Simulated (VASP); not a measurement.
# BaIrO3 (Pm-3m) in VASP: further runs

BaIrO3 is run at these levels: PBEsol, r2SCAN; tasks: electric field gradients.

Everything below comes from runs of VASP 6.6.1. Logs are shortened: lines on timing, memory, paths and dates and some standing lists are left out, and cuts for length are marked.

### 1 The cell of the first run

It takes space group Pm-3m (No. 221, cubic). The conventional cell has a = 4.101 Å, b = 4.101 Å, c = 4.101 Å, α = 90.00°, β = 90.00°, γ = 90.00°. Ba (site symmetry m-3m) has 12 O at 2.90 Å and 8 Ir at 3.55 Å within 3.8 Å. Within 2.7 Å of Ir (site symmetry m-3m) lie 6 O at 2.05 Å. Within 2.7 Å of O (site symmetry 4/mmm) lie 2 Ir at 2.05 Å.

### 2 Electric field gradients, PBEsol

Contents of INCAR:

```
SYSTEM = BaIrO3
PREC = Accurate
ENCUT = 520
EDIFF = 1E-8
ISMEAR = -1
SIGMA = 0.05
LREAL = .FALSE.
LASPH = .TRUE.
NELM = 120
ALGO = Normal
ISIF = 2
LWAVE = .FALSE.
LCHARG = .FALSE.
GGA = PS
LEFG = .TRUE.
NBANDS = 30
GGA_COMPAT = .FALSE.
```

Contents of KPOINTS:

```
Automatic mesh
0
G
  7 7 7
  0 0 0
```

Contents of POSCAR:

```
BaIrO3
1.0
    4.1009000000      0.0000000000      0.0000000000
    0.0000000000      4.1009000000      0.0000000000
    0.0000000000      0.0000000000      4.1009000000
Ba Ir O
1 1 3
Direct
    0.5000000000      0.5000000000      0.5000000000
    0.0000000000      0.0000000000      0.0000000000
    0.5000000000      0.0000000000      0.0000000000
    0.0000000000      0.5000000000      0.0000000000
    0.0000000000      0.0000000000      0.5000000000
```

Potentials or basis: VASP PAW PBE potentials, release 64 (Ba_sv, Ir_sv_GW, O).

Run with:

```sh
> cat potpaw_PBE.64/Ba_sv/POTCAR potpaw_PBE.64/Ir_sv_GW/POTCAR potpaw_PBE.64/O/POTCAR > POTCAR
> mpirun -np 1 vasp_std > vasp.out
```

OUTCAR:

```text
SYSTEM = BaIrO3
   PREC = Accurate
   ENCUT = 520
   EDIFF = 1E-8
   ISMEAR = -1
   LREAL = .FALSE.
   LASPH = .TRUE.
   NELM = 120
   ISIF = 2
   GGA = PS

 ion  position               nearest neighbor table
   1  0.500  0.500  0.500-   3 2.90   4 2.90   5 2.90   3 2.90   4 2.90   3 2.90   5 2.90   3 2.90
                             4 2.90   5 2.90   4 2.90   5 2.90   2 3.55   2 3.55   2 3.55   2 3.55
   2  0.000  0.000  0.000-   3 2.05   4 2.05   5 2.05   5 2.05   4 2.05   3 2.05   1 3.55   1 3.55
                             1 3.55   1 3.55   1 3.55   1 3.55   1 3.55   1 3.55
   3  0.500  0.000  0.000-   2 2.05   2 2.05   1 2.90   1 2.90   1 2.90   1 2.90
   4  0.000  0.500  0.000-   2 2.05   2 2.05   1 2.90   1 2.90   1 2.90   1 2.90
   5  0.000  0.000  0.500-   2 2.05   2 2.05   1 2.90   1 2.90   1 2.90   1 2.90

  LATTYP: Found a simple cubic cell.
 ALAT       =     4.1009000000

  Lattice vectors:

 A1 = (   4.1009000000,   0.0000000000,   0.0000000000)
 A2 = (   0.0000000000,   4.1009000000,   0.0000000000)
 A3 = (   0.0000000000,   0.0000000000,   4.1009000000)

Analysis of symmetry for initial positions (statically):
=====================================================================
 Subroutine PRICEL returns:
 Original cell was already a primitive cell.

 Routine SETGRP: Setting up the symmetry group for a
 simple cubic supercell.

 Subroutine GETGRP returns: Found 48 space group operations
 (whereof 48 operations were pure point group operations)
 out of a pool of 48 trial point group operations.

The static configuration has the point symmetry O_h .

Analysis of symmetry for dynamics (positions and initial velocities):
=====================================================================
 Subroutine PRICEL returns:
 Original cell was already a primitive cell.

 Routine SETGRP: Setting up the symmetry group for a
 simple cubic supercell.

 Subroutine GETGRP returns: Found 48 space group operations
 (whereof 48 operations were pure point group operations)
 out of a pool of 48 trial point group operations.

The dynamic configuration has the point symmetry O_h .

 Subroutine INISYM returns: Found 48 space group operations
 (whereof 48 operations are pure point group operations),
 and found     1 'primitive' translations

----------------------------------------------------------------------------------------

                                     Primitive cell

  volume of cell :      68.9664

  direct lattice vectors                    reciprocal lattice vectors
     4.100900000  0.000000000  0.000000000     0.243848911  0.000000000  0.000000000
     0.000000000  4.100900000  0.000000000     0.000000000  0.243848911  0.000000000
     0.000000000  0.000000000  4.100900000     0.000000000  0.000000000  0.243848911

  length of vectors
     4.100900000  4.100900000  4.100900000     0.243848911  0.243848911  0.243848911

  position of ions in fractional coordinates (direct lattice)
     0.500000000  0.500000000  0.500000000
     0.000000000  0.000000000  0.000000000
     0.500000000  0.000000000  0.000000000
     0.000000000  0.500000000  0.000000000
     0.000000000  0.000000000  0.500000000

  ion indices of the primitive-cell ions
   primitive index   ion index
                 1           1
                 2           2
                 3           3
                 4           4
                 5           5

----------------------------------------------------------------------------------------

 KPOINTS: Automatic mesh

Automatic generation of k-mesh.
 Grid dimensions read from file:
 generate k-points for:    7    7    7

 Generating k-lattice:

  Cartesian coordinates                     Fractional coordinates (reciprocal lattice)
     0.034835559  0.000000000  0.000000000     0.142857143  0.000000000  0.000000000
     0.000000000  0.034835559  0.000000000     0.000000000  0.142857143  0.000000000
     0.000000000  0.000000000  0.034835559     0.000000000  0.000000000  0.142857143
[... 45 lines left out ...]
   ICHARG =      2    charge: 1-file 2-atom 10-const
   ISPIN  =      1    spin polarized calculation?
   LNONCOLLINEAR =      F non collinear calculations
   LSORBIT =      F    spin-orbit coupling
   LASPH  =      T    aspherical Exc in radial PAW
   ENCUT  =  520.0 eV  38.22 Ry    6.18 a.u.   7.62  7.62  7.62*2*pi/ulx,y,z
   NELM   =    120;   NELMIN=  2; NELMDL= -5     # of ELM steps
   EDIFF  = 0.1E-07   stopping-criterion for ELM
   LREAL  =      F    real-space projection
   EDIFFG = 0.1E-06   stopping-criterion for IOM
   NSW    =      0    number of steps for IOM
   IBRION =     -1    ionic relax: 0-MD 1-quasi-New 2-CG
   NFREE  =      0    steps in history (QN), initial steepest desc. (CG)
   ISIF   =      2    stress and relaxation
   ISYM   =      2    0-nonsym 1-usesym 2-fastsym
   POTIM  = 0.5000    time-step for ionic-motion
   TEBEG  =    0.0;   TEEND  =   0.0 temperature during run
   PSTRESS=    0.0 pullay stress
   NELECT =      45.0000    total number of electrons
   NUPDOWN=      -1.0000    fix difference up-down
   EMIN   =  10.00;   EMAX   =-10.00  energy-range for DOS
   EFERMI =   0.00;   METHOD = LEGACY
   ISMEAR =    -1;   SIGMA  =   0.05  broadening in eV -4-tet -1-fermi 0-gaus
   EFERMI_NEDOS =   21; number of points for ismear=-14 and -15
   IALGO  =     38    algorithm
   IMIX   =      4    mixing-type and parameters
     AMIX     =   0.40;   BMIX     =  1.00
     AMIX_MAG =   1.60;   BMIX_MAG =  1.00
  volume/ion in A,a.u.               =      13.79        93.08
  Fermi-wavevector in a.u.,A,eV,Ry     =   1.419929  2.683276 27.432027  2.016197
  Thomas-Fermi vector in A             =   2.540897
   LORBIT       =      0    0 simple, 1 ext, 2 COOP (PROOUT), +10 PAW based schemes
   GGA     = PS    functional components
   LHFCALC =     F    Hartree Fock is set to
   AEXX    =    0.0000 exact exchange contribution
   IVDW    =     0    specifies the selected vdW correction
   LEPSILON=     F    determine dielectric tensor
   LRPA    =     F    only Hartree local field effects (RPA)
 non-spin polarized calculation
  energy-cutoff  :      520.00
  volume of cell :       68.97
 maximum number of plane-waves:      1873
   NGX = 15   NGY = 15   NGZ = 15

 number of electron      44.9999985 magnetization

 Free energy of the ion-electron system (eV)
  ---------------------------------------------------
  ext. energy  EPLUGINS =         0.00000000
  ---------------------------------------------------
  free energy    TOTEN  =       -35.82348634 eV

  energy without entropy =      -35.77887554  energy(sigma->0) =      -35.80118094

 E-fermi :   5.0387     XC(G=0): -11.5776

 val. band max:        5.0232238011   @ k =   0.4286   0.2857   0.1429
 cond. band min:       5.0826472326   @ k =   0.2857   0.1429   0.0000
 fundamental gap:      0.0594234315
 Fermi energy:         5.0387385253

 k-point     1 :       0.0000    0.0000    0.0000
  band No.  band energies     occupation
      1     -88.4577      2.00000
      2     -45.2191      2.00000
      3     -45.2191      2.00000
      4     -45.2191      2.00000
      5     -21.3464      2.00000
      6     -13.8468      2.00000
[... 649 lines left out ...]
     29      13.1344      0.00000
     30      13.1344      0.00000

------------------------ aborting loop because EDIFF is reached ----------------------------------------

  FORCE on cell =-STRESS in cart. coord.  units (eV):
  Direction    XX          YY          ZZ          XY          YZ          ZX
  --------------------------------------------------------------------------------------
  -------------------------------------------------------------------------------------
  Total       -4.5205349     -4.5205349     -4.5205349     -0.0000000      0.0000000     -0.0000000
  in kB     -105.0177897   -105.0177897   -105.0177897     -0.0000000      0.0000000     -0.0000000
  external PRESSURE =    -105.0177897 kB  Pullay stress =       0.0000000 kB

 VOLUME and BASIS-vectors are now :
 -----------------------------------------------------------------------------
  energy-cutoff  :      520.00
  volume of cell :       68.97
      direct lattice vectors                 reciprocal lattice vectors
     4.100900000  0.000000000  0.000000000     0.243848911  0.000000000  0.000000000
     0.000000000  4.100900000  0.000000000     0.000000000  0.243848911  0.000000000
     0.000000000  0.000000000  4.100900000     0.000000000  0.000000000  0.243848911

 POSITION                                       TOTAL-FORCE (eV/Angst)
 -----------------------------------------------------------------------------------
      2.05045      2.05045      2.05045         0.000000      0.000000      0.000000
      0.00000      0.00000      0.00000         0.000000      0.000000      0.000000
      2.05045      0.00000      0.00000         0.000000      0.000000      0.000000
      0.00000      2.05045      0.00000         0.000000      0.000000      0.000000
      0.00000      0.00000      2.05045         0.000000      0.000000      0.000000
 -----------------------------------------------------------------------------------
    total drift:                                0.000000     -0.000000      0.000000

  FREE ENERGIE OF THE ION-ELECTRON SYSTEM (eV)
  ---------------------------------------------------
  free  energy   TOTEN  =       -35.8234863373 eV

  energy  without entropy=      -35.7788755398  energy(sigma->0) =      -35.80118094

 Electric field gradients (V/A^2)
---------------------------------------------------------------------
 ion       V_xx      V_yy      V_zz      V_xy      V_xz      V_yz
---------------------------------------------------------------------
   1       0.000     0.000     0.000     0.000     0.000    -0.000
   2       0.000     0.000    -0.000    -0.000    -0.000     0.000
   3     155.813   -77.907   -77.907     0.000    -0.000     0.000
   4     -77.907   155.813   -77.907    -0.000    -0.000     0.000
   5     -77.907   -77.907   155.813     0.000     0.000     0.000
---------------------------------------------------------------------

 Electric field gradients after diagonalization (V/A^2)
 (convention: |V_zz| > |V_xx| > |V_yy|)
----------------------------------------------------------------------
 ion       V_xx      V_yy      V_zz     asymmetry (V_yy - V_xx)/ V_zz
----------------------------------------------------------------------
   1       0.000     0.000     0.000      -0.013
   2       0.000     0.000    -0.000       0.193
   3     -77.907   -77.907   155.813       0.000
   4     -77.907   -77.907   155.813       0.000
   5     -77.907   -77.907   155.813       0.000
----------------------------------------------------------------------

           NMR quadrupolar parameters

 Cq : quadrupolar parameter    Cq=e*Q*V_zz/h
 eta: asymmetry parameters     (V_yy - V_xx)/ V_zz
 Q  : nuclear electric quadrupole moment in mb (millibarn)
----------------------------------------------------------------------
 ion       Cq(MHz)       eta       Q (mb)
----------------------------------------------------------------------
   1       0.000      -0.013       1.000
   2      -0.000       0.193       1.000
   3       0.377       0.000       1.000
   4       0.377       0.000       1.000
   5       0.377       0.000       1.000
----------------------------------------------------------------------
```

Run time: 47 s. Hardware: 1 thread of Intel Xeon Platinum 8375C at 2.90GHz (Ice Lake), shared host; peak memory 0.2 GiB.

What came out:

```
Free energy                             : -35.8235 eV
Pressure                                : -10.5 GPa
Band gap on the k mesh                  : zero (an odd number of electrons rules out a gap without spin polarisation)
Largest electric field gradient by atom : Ba +0.0; Ir +0.0; O +155.8 V/Å²
```

Levels at points of the mesh, in eV from the Fermi level:
```tsv
k point	band 21	band 22	band 23	band 24	band 25	band 26
(0.00, 0.00, 0.00)	-2.15	-2.15	-2.15	-0.53	-0.53	3.39
```

Electric field gradients, principal values (V/Å²):
```csv
atom,least,middle,greatest (by size)
1 Ba,0.000,0.000,0.000
2 Ir,0.000,0.000,0.000
3 O,-77.907,-77.907,155.813
4 O,-77.907,-77.907,155.813
5 O,-77.907,-77.907,155.813
```

Caveat: the cell stands under tension; without QUAD_EFG the Cq values of the log hold for a quadrupole moment of 1 mb, not for the nuclei; the PAW data sets were made with another functional, which shifts forces and pressure a little; spin-orbit coupling is left out, which moves the levels of the heavy elements; an odd number of electrons without spin polarisation forces a metal; a magnetic or distorted state may lie lower.

(Continued in part 2 of 2.)

The gap in the log of VASP goes by the Fermi energy; the results here count the filled bands.